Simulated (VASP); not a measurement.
**ThTe: equation of state with PBE**

Crystal: ThTe.

```
CELL_PARAMETERS angstrom
3.83800 0.00000 0.00000
0.00000 3.83800 0.00000
0.00000 0.00000 3.83800
ATOMIC_POSITIONS crystal
Th 0.50000 0.50000 0.50000
Te 0.00000 0.00000 0.00000
```

```
Program             : VASP 6.6.1
Task                : equation of state
Functional          : PBE
Potentials or basis : VASP PAW PBE potentials, release 64 (Th, Te)
Cutoff              : 520 eV
k mesh              : 7 × 7 × 7
Occupations         : fermi-dirac, width 0.05 eV
Spin                : no spin polarisation
```

* Equilibrium volume: 28.66 Å³/atom
* Bulk modulus: 84 GPa
* Pressure derivative of the bulk modulus: 4.3

Energy against volume, from the lowest point:
| volume (Å³/atom) | energy (meV/atom) |
| --- | --- |
| 27.137 | 22.93 |
| 27.702 | 8.53 |
| 28.267 | 1.12 |
| 28.833 | 0.00 |
| 29.398 | 4.54 |
| 29.963 | 14.17 |

All runs of the series together: 2.6 min on 1 thread of Intel(R) Xeon(R) Platinum 8488C (Sapphire Rapids) (shared host).

 Zero-point motion and thermal expansion aren't in these numbers.
